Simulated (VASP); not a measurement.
# MnIr (R-3m) in VASP: further runs

The runs below take MnIr through single point, with r2SCAN.

Everything below comes from runs of VASP 6.6.1. Logs are shortened: lines on timing, memory, paths and dates and some standing lists are left out, and cuts for length are marked.

## 1. The cell of the first run

The structure is trigonal, space group R-3m (No. 166). Conventional cell: a = 2.649 Å, b = 2.649 Å, c = 12.720 Å, α = 90.00°, β = 90.00°, γ = 120.00°. Within 3.4 Å of Mn (site symmetry -3m) lie 6 Ir at 2.61 Å and 6 Mn at 2.65 Å. Within 3.4 Å of Ir (site symmetry -3m) lie 6 Mn at 2.61 Å and 6 Ir at 2.65 Å.

## 2. Single point, r2SCAN, collinear spin, ferromagnetic start

Input file POSCAR:

```
MnIr
1.0
    1.3245967100      0.7647562700      4.2398614200
   -1.3245967100      0.7647562700      4.2398614200
    0.0000000000     -1.5295125300      4.2398614200
Mn Ir
1 1
Direct
    0.4999999989      0.4999999989      0.5000000022
    0.0000000000      0.0000000000      0.0000000000
```

Input file INCAR.step1:

```
PREC = Accurate ; ENCUT = 520
ISMEAR = -1 ; SIGMA = 0.1
LREAL = F ; LASPH = T
NELM = 150 ; ISPIN = 2
MAGMOM = 5.2 0 ; LMAXMIX = 4
NBANDS = 22 ; GGA = PE
ALGO = Normal ; EDIFF = 1E-4
LWAVE = T ; LCHARG = F
```

Input file INCAR.step2:

```
PREC = Accurate ; ENCUT = 520
EDIFF = 1E-7 ; ISMEAR = -1
SIGMA = 0.1 ; LREAL = F
LASPH = T ; NELM = 150
ALGO = Normal ; ISIF = 2
LWAVE = F ; LCHARG = T
ISPIN = 2 ; MAGMOM = 5.2 0
LORBIT = 11 ; LMAXMIX = 4
METAGGA = R2SCAN ; LMIXTAU = T
LELF = T ; LVHAR = T
NBANDS = 22 ; ISTART = 1
```

Input file KPOINTS:

```
regular mesh
0
Gamma
  3 3 3
```

Potentials or basis: VASP PAW PBE potentials, release 64 (Mn_pv, Ir).

Command:

```
$ cat potpaw_PBE.64/Mn_pv/POTCAR potpaw_PBE.64/Ir/POTCAR > POTCAR
$ cp INCAR.step1 INCAR
$ mpirun -np 1 vasp_std > vasp.out
$ cp INCAR.step2 INCAR
$ mpirun -np 1 vasp_std > vasp.out
```

OUTCAR:

```text
PREC = Accurate
   ENCUT = 520
   EDIFF = 1E-7
   ISMEAR = -1
   LREAL = F
   LASPH = T
   NELM = 150
   ISIF = 2
   ISPIN = 2
   LORBIT = 11
   METAGGA = R2SCAN
   ISTART = 1

 ion  position               nearest neighbor table
   1  0.500  0.500  0.500-   2 2.61   2 2.61   2 2.61   2 2.61   2 2.61   2 2.61
   2  0.000  0.000  0.000-   1 2.61   1 2.61   1 2.61   1 2.61   1 2.61   1 2.61

  LATTYP: Found a trigonal (rhomboedric) cell.
 ALAT       =     4.5073088931
 COS(alpha) =     0.8272720194

  Lattice vectors:

 A1 = (   1.3245967100,   0.7647562700,   4.2398614200)
 A2 = (  -1.3245967100,   0.7647562700,   4.2398614200)
 A3 = (   0.0000000000,  -1.5295125300,   4.2398614200)

Analysis of symmetry for initial positions (statically):
=====================================================================
 Subroutine PRICEL returns:
 Original cell was already a primitive cell.

 Routine SETGRP: Setting up the symmetry group for a
 trigonal (rhombohedral) supercell.

 Subroutine GETGRP returns: Found 12 space group operations
 (whereof 12 operations were pure point group operations)
 out of a pool of 12 trial point group operations.

The static configuration has the point symmetry D_3d.

Analysis of symmetry for dynamics (positions and initial velocities):
=====================================================================
 Subroutine PRICEL returns:
 Original cell was already a primitive cell.

 Routine SETGRP: Setting up the symmetry group for a
 trigonal (rhombohedral) supercell.

 Subroutine GETGRP returns: Found 12 space group operations
 (whereof 12 operations were pure point group operations)
 out of a pool of 12 trial point group operations.

The dynamic configuration has the point symmetry D_3d.

Analysis of structural, dynamic, and magnetic symmetry:
=====================================================================
 Subroutine PRICEL returns:
 Original cell was already a primitive cell.

 Routine SETGRP: Setting up the symmetry group for a
 trigonal (rhombohedral) supercell.

 Subroutine GETGRP returns: Found 12 space group operations
 (whereof 12 operations were pure point group operations)
 out of a pool of 12 trial point group operations.

The overall configuration has the point symmetry D_3d.

 Subroutine INISYM returns: Found 12 space group operations
 (whereof 12 operations are pure point group operations),
 and found     1 'primitive' translations

----------------------------------------------------------------------------------------

                                     Primitive cell

  volume of cell :      25.7697

  direct lattice vectors                    reciprocal lattice vectors
     1.324596710  0.764756270  4.239861420     0.377473382  0.217934359  0.078618922
    -1.324596710  0.764756270  4.239861420    -0.377473382  0.217934359  0.078618922
     0.000000000 -1.529512530  4.239861420     0.000000000 -0.435868718  0.078618922

  length of vectors
     4.507308893  4.507308893  4.507308891     0.442902330  0.442902330  0.442902330

  position of ions in fractional coordinates (direct lattice)
     0.499999999  0.499999999  0.500000002
     0.000000000  0.000000000  0.000000000

  ion indices of the primitive-cell ions
   primitive index   ion index
                 1           1
                 2           2

----------------------------------------------------------------------------------------

 KPOINTS: regular mesh

Automatic generation of k-mesh.
 Grid dimensions read from file:
 generate k-points for:    3    3    3

 Generating k-lattice:

  Cartesian coordinates                     Fractional coordinates (reciprocal lattice)
     0.125824461  0.072644786  0.026206307     0.333333333 -0.000000000  0.000000000
    -0.125824461  0.072644786  0.026206307    -0.000000000  0.333333333  0.000000000
     0.000000000 -0.145289573  0.026206307     0.000000000  0.000000000  0.333333333

  Length of vectors
     0.147634110  0.147634110  0.147634110

  Shift w.r.t. Gamma in fractional coordinates (k-lattice)
     0.000000000  0.000000000  0.000000000

 Subroutine IBZKPT returns following result:
 ===========================================

 Found      6 irreducible k-points:

 Following reciprocal coordinates:
            Coordinates               Weight
  0.000000  0.000000  0.000000      1.000000
  0.333333  0.000000 -0.000000      6.000000
  0.333333  0.333333  0.000000      6.000000
 -0.333333  0.333333  0.000000      6.000000
  0.333333  0.333333  0.333333      2.000000
 -0.333333  0.333333  0.333333      6.000000
   k-points           NKPTS =      6   k-points in BZ     NKDIM =      6   number of bands    NBANDS=     22
   number of dos      NEDOS =    301   number of ions     NIONS =      2
   total plane-waves  NPLWV =  46656
   dimension x,y,z NGX =    36 NGY =   36 NGZ =   36
   dimension x,y,z NGXF=    72 NGYF=   72 NGZF=   72
   ions per type =               1   1
   NGX,Y,Z   is equivalent  to a cutoff of  13.28, 13.28, 13.28 a.u.
   NGXF,Y,Z  is equivalent  to a cutoff of  26.56, 26.56, 26.56 a.u.
 SYSTEM =  unknown system
   PREC   = accura    normal or accurate (medium, high low for compatibility)
   ISTART =      1    job   : 0-new  1-cont  2-samecut
   ICHARG =      0    charge: 1-file 2-atom 10-const
   ISPIN  =      2    spin polarized calculation?
   LNONCOLLINEAR =      F non collinear calculations
   LSORBIT =      F    spin-orbit coupling
   LASPH  =      T    aspherical Exc in radial PAW
   ENCUT  =  520.0 eV  38.22 Ry    6.18 a.u.   8.38  8.38  8.38*2*pi/ulx,y,z
   NELM   =    150;   NELMIN=  2; NELMDL=  0     # of ELM steps
   EDIFF  = 0.1E-06   stopping-criterion for ELM
   LREAL  =      F    real-space projection
   EDIFFG = 0.1E-05   stopping-criterion for IOM
   NSW    =      0    number of steps for IOM
   IBRION =     -1    ionic relax: 0-MD 1-quasi-New 2-CG
   NFREE  =      0    steps in history (QN), initial steepest desc. (CG)
   ISIF   =      2    stress and relaxation
   ISYM   =      2    0-nonsym 1-usesym 2-fastsym
   POTIM  = 0.5000    time-step for ionic-motion
   TEBEG  =    0.0;   TEEND  =   0.0 temperature during run
   PSTRESS=    0.0 pullay stress
   NELECT =      22.0000    total number of electrons
   NUPDOWN=      -1.0000    fix difference up-down
   EMIN   =  10.00;   EMAX   =-10.00  energy-range for DOS
   EFERMI =   0.00;   METHOD = LEGACY
   ISMEAR =    -1;   SIGMA  =   0.10  broadening in eV -4-tet -1-fermi 0-gaus
   EFERMI_NEDOS =   21; number of points for ismear=-14 and -15
   IALGO  =     38    algorithm
   IMIX   =      4    mixing-type and parameters
     AMIX     =   0.40;   BMIX     =  1.00
     AMIX_MAG =   1.60;   BMIX_MAG =  1.00
  volume/ion in A,a.u.               =      12.88        86.95
  Fermi-wavevector in a.u.,A,eV,Ry     =   1.553028  2.934797 32.815821  2.411895
  Thomas-Fermi vector in A             =   2.657318
   LORBIT       =     11    0 simple, 1 ext, 2 COOP (PROOUT), +10 PAW based schemes
   METAGGA = R2SCAN    functional components
   LHFCALC =     F    Hartree Fock is set to
   AEXX    =    0.0000 exact exchange contribution
   IVDW    =     0    specifies the selected vdW correction
   LEPSILON=     F    determine dielectric tensor
   LRPA    =     F    only Hartree local field effects (RPA)
 spin polarized calculation
  energy-cutoff  :      520.00
  volume of cell :       25.77
 maximum number of plane-waves:       707
 NGX is ok and might be reduce to    36
   NGX = 17   NGY = 17   NGZ = 17

 number of electron      22.0000005 magnetization       2.7428563

 Free energy of the ion-electron system (eV)
  ---------------------------------------------------
  ext. energy  EPLUGINS =         0.00000000
  ---------------------------------------------------
  free energy    TOTEN  =       -66.62304679 eV

  energy without entropy =      -66.55168627  energy(sigma->0) =      -66.58736653

 E-fermi :   9.9927     XC(G=0): -14.9828

 val. band max:        9.9474202755   @ k =   0.0000   0.0000   0.0000
 cond. band min:      10.0805501796   @ k =  -0.3333   0.3333   0.3333
 fundamental gap:      0.1331299040
 Fermi energy:         9.9927367659

 spin component 1

 k-point     1 :       0.0000    0.0000    0.0000
  band No.  band energies     occupation
      1     -41.9740      1.00000
      2     -41.7446      1.00000
      3     -41.7446      1.00000
      4      -0.5858      1.00000
      5       2.9167      1.00000
      6       6.5154      1.00000
[... 14 lines left out ...]
     21      33.9734      0.00000
     22      33.9734      0.00000
[... 101 lines left out ...]
 k-point     6 :      -0.3333    0.3333    0.3333
  band No.  band energies     occupation
      1     -41.9667      1.00000
      2     -41.9488      1.00000
      3     -41.7985      1.00000
      4       3.0014      1.00000
      5       3.6484      1.00000
      6       4.8766      1.00000
[... 14 lines left out ...]
     21      30.5328      0.00000
     22      32.4239      0.00000
 Fermi energy:         9.9927367659

 spin component 2

 k-point     1 :       0.0000    0.0000    0.0000
  band No.  band energies     occupation
      1     -37.1849      1.00000
      2     -36.8827      1.00000
      3     -36.8827      1.00000
      4      -0.4074      1.00000
      5       3.2693      1.00000
      6       6.2626      1.00000
[... 14 lines left out ...]
     21      33.8846      0.00000
     22      33.8846      0.00000
[... 102 lines left out ...]
  band No.  band energies     occupation
      1     -37.1536      1.00000
      2     -37.1453      1.00000
      3     -36.9446      1.00000
      4       2.8720      1.00000
      5       3.7707      1.00000
      6       5.5813      1.00000
[... 14 lines left out ...]
     21      31.0211      0.00000
     22      33.0512      0.00000

------------------------ aborting loop because EDIFF is reached ----------------------------------------

  FORCE on cell =-STRESS in cart. coord.  units (eV):
  Direction    XX          YY          ZZ          XY          YZ          ZX
  --------------------------------------------------------------------------------------
  -------------------------------------------------------------------------------------
  Total        8.3721793      8.3721793      1.7234395     -0.0000000      0.0000000      0.0000000
  in kB      520.5224631    520.5224625    107.1511888     -0.0000000      0.0000001      0.0000000
  external PRESSURE =     382.7320382 kB  Pullay stress =       0.0000000 kB

 VOLUME and BASIS-vectors are now :
 -----------------------------------------------------------------------------
  energy-cutoff  :      520.00
  volume of cell :       25.77
      direct lattice vectors                 reciprocal lattice vectors
     1.324596710  0.764756270  4.239861420     0.377473382  0.217934359  0.078618922
    -1.324596710  0.764756270  4.239861420    -0.377473382  0.217934359  0.078618922
     0.000000000 -1.529512530  4.239861420     0.000000000 -0.435868718  0.078618922

 POSITION                                       TOTAL-FORCE (eV/Angst)
 -----------------------------------------------------------------------------------
      0.00000     -0.00000      6.35979         0.000000      0.000000     -0.000000
      0.00000      0.00000      0.00000         0.000000     -0.000000      0.000000
 -----------------------------------------------------------------------------------
    total drift:                                0.000000      0.000003     -0.000000

  FREE ENERGIE OF THE ION-ELECTRON SYSTEM (eV)
  ---------------------------------------------------
  free  energy   TOTEN  =       -66.6230467943 eV

  energy  without entropy=      -66.5516862684  energy(sigma->0) =      -66.58736653

 total charge

# of ion       s       p       d       tot
------------------------------------------
    1        0.401   6.361   5.000  11.763
    2        0.757   0.893   6.983   8.633
--------------------------------------------------
tot          1.158   7.255  11.983  20.395

 magnetization (x)

# of ion       s       p       d       tot
------------------------------------------
    1        0.014   0.032   3.402   3.449
    2       -0.026  -0.012  -0.807  -0.845
--------------------------------------------------
tot         -0.012   0.021   2.595   2.604
```

Wall time 11 min (1 thread of AMD EPYC 7R43 (Zen 3), shared host); peak memory 0.25 GiB.

Results:

* Free energy: -66.6230 eV
* Pressure: 38.3 GPa
* Net moment: 2.74 μB per cell
* Site moments: Mn +3.45; Ir -0.84 μB
* Valence electrons inside the program's atomic spheres: Mn 11.76; Ir 8.63

Stress tensor (GPa, compression positive):
```
52.05  0.00  0.00
 0.00 52.05  0.00
 0.00  0.00 10.72
```

Caveat: the k points lie up to 0.93 Å⁻¹ apart, too coarse for converged energies and pressures of a metal; the PAW data sets were made with another functional, which shifts forces and pressure a little; spin-orbit coupling is left out, which moves the levels of the heavy elements.

## 3. Single point, r2SCAN, collinear spin, ferromagnetic start

POSCAR is that of step 2.

Input file INCAR.step1:

```
ALGO = Normal ; EDIFF = 1E-4
ENCUT = 520 ; GGA = PE
ISMEAR = -1 ; ISPIN = 2
LASPH = T ; LCHARG = F
LMAXMIX = 4 ; LREAL = F
LWAVE = T ; MAGMOM = 5.2 0
NBANDS = 22 ; NELM = 150
PREC = Accurate ; SIGMA = 0.1
```

Input file INCAR.step2:

```
ALGO = Normal ; EDIFF = 1E-6
ENCUT = 520 ; ISIF = 2
ISMEAR = -1 ; ISPIN = 2
ISTART = 1 ; LASPH = T
LCHARG = F ; LMAXMIX = 4
LMIXTAU = T ; LORBIT = 11
LREAL = F ; LWAVE = F
MAGMOM = 5.2 0 ; METAGGA = R2SCAN
NBANDS = 22 ; NELM = 150
PREC = Accurate ; SIGMA = 0.1
```

Input file KPOINTS:

```
k-points
0
Gamma
  5 5 5
```

Potentials or basis: VASP PAW PBE potentials, release 64 (Mn_pv, Ir).

Command:

```
$ cat potpaw_PBE.64/Mn_pv/POTCAR potpaw_PBE.64/Ir/POTCAR > POTCAR
$ cp INCAR.step1 INCAR
$ mpirun -np 1 vasp_std > vasp.out
$ cp INCAR.step2 INCAR
$ mpirun -np 1 vasp_std > vasp.out
```

Run time: 17 min. Hardware: 1 thread of AMD EPYC 7R43 (Zen 3), shared host; peak memory 0.25 GiB.

It converged, with:

```yaml
Free_energy: -67.3465 eV
Pressure: 26.4 GPa
Net_moment: 3.55 μB per cell
Site_moments: Mn +3.40; Ir +0.04 μB
Valence_electrons_inside_the_program's_atomic_spheres: Mn 11.77; Ir 8.63
```

Stress tensor (GPa, compression positive):
```
31.20  0.00  0.00
 0.00 31.20  0.00
 0.00  0.00 16.89
```

Levels at points of the mesh, in eV from the Fermi level:
Spin up:
| k point | band 11 | band 12 | band 13 | band 14 | band 15 | band 16 |
| --- | --- | --- | --- | --- | --- | --- |
| (0.00, 0.00, 0.00) | -1.78 | -1.78 | -0.52 | 0.42 | 0.42 | 7.62 |
Spin down:
```tsv
k point	band 7	band 8	band 9	band 10	band 11	band 12
(0.00, 0.00, 0.00)	-3.83	-1.42	-1.42	-0.35	-0.05	2.10
```

Caveat: the k points lie up to 0.56 Å⁻¹ apart, too coarse for converged energies and pressures of a metal; the PAW data sets were made with another functional, which shifts forces and pressure a little; spin-orbit coupling is left out, which moves the levels of the heavy elements.

[end of part 1 of 2]
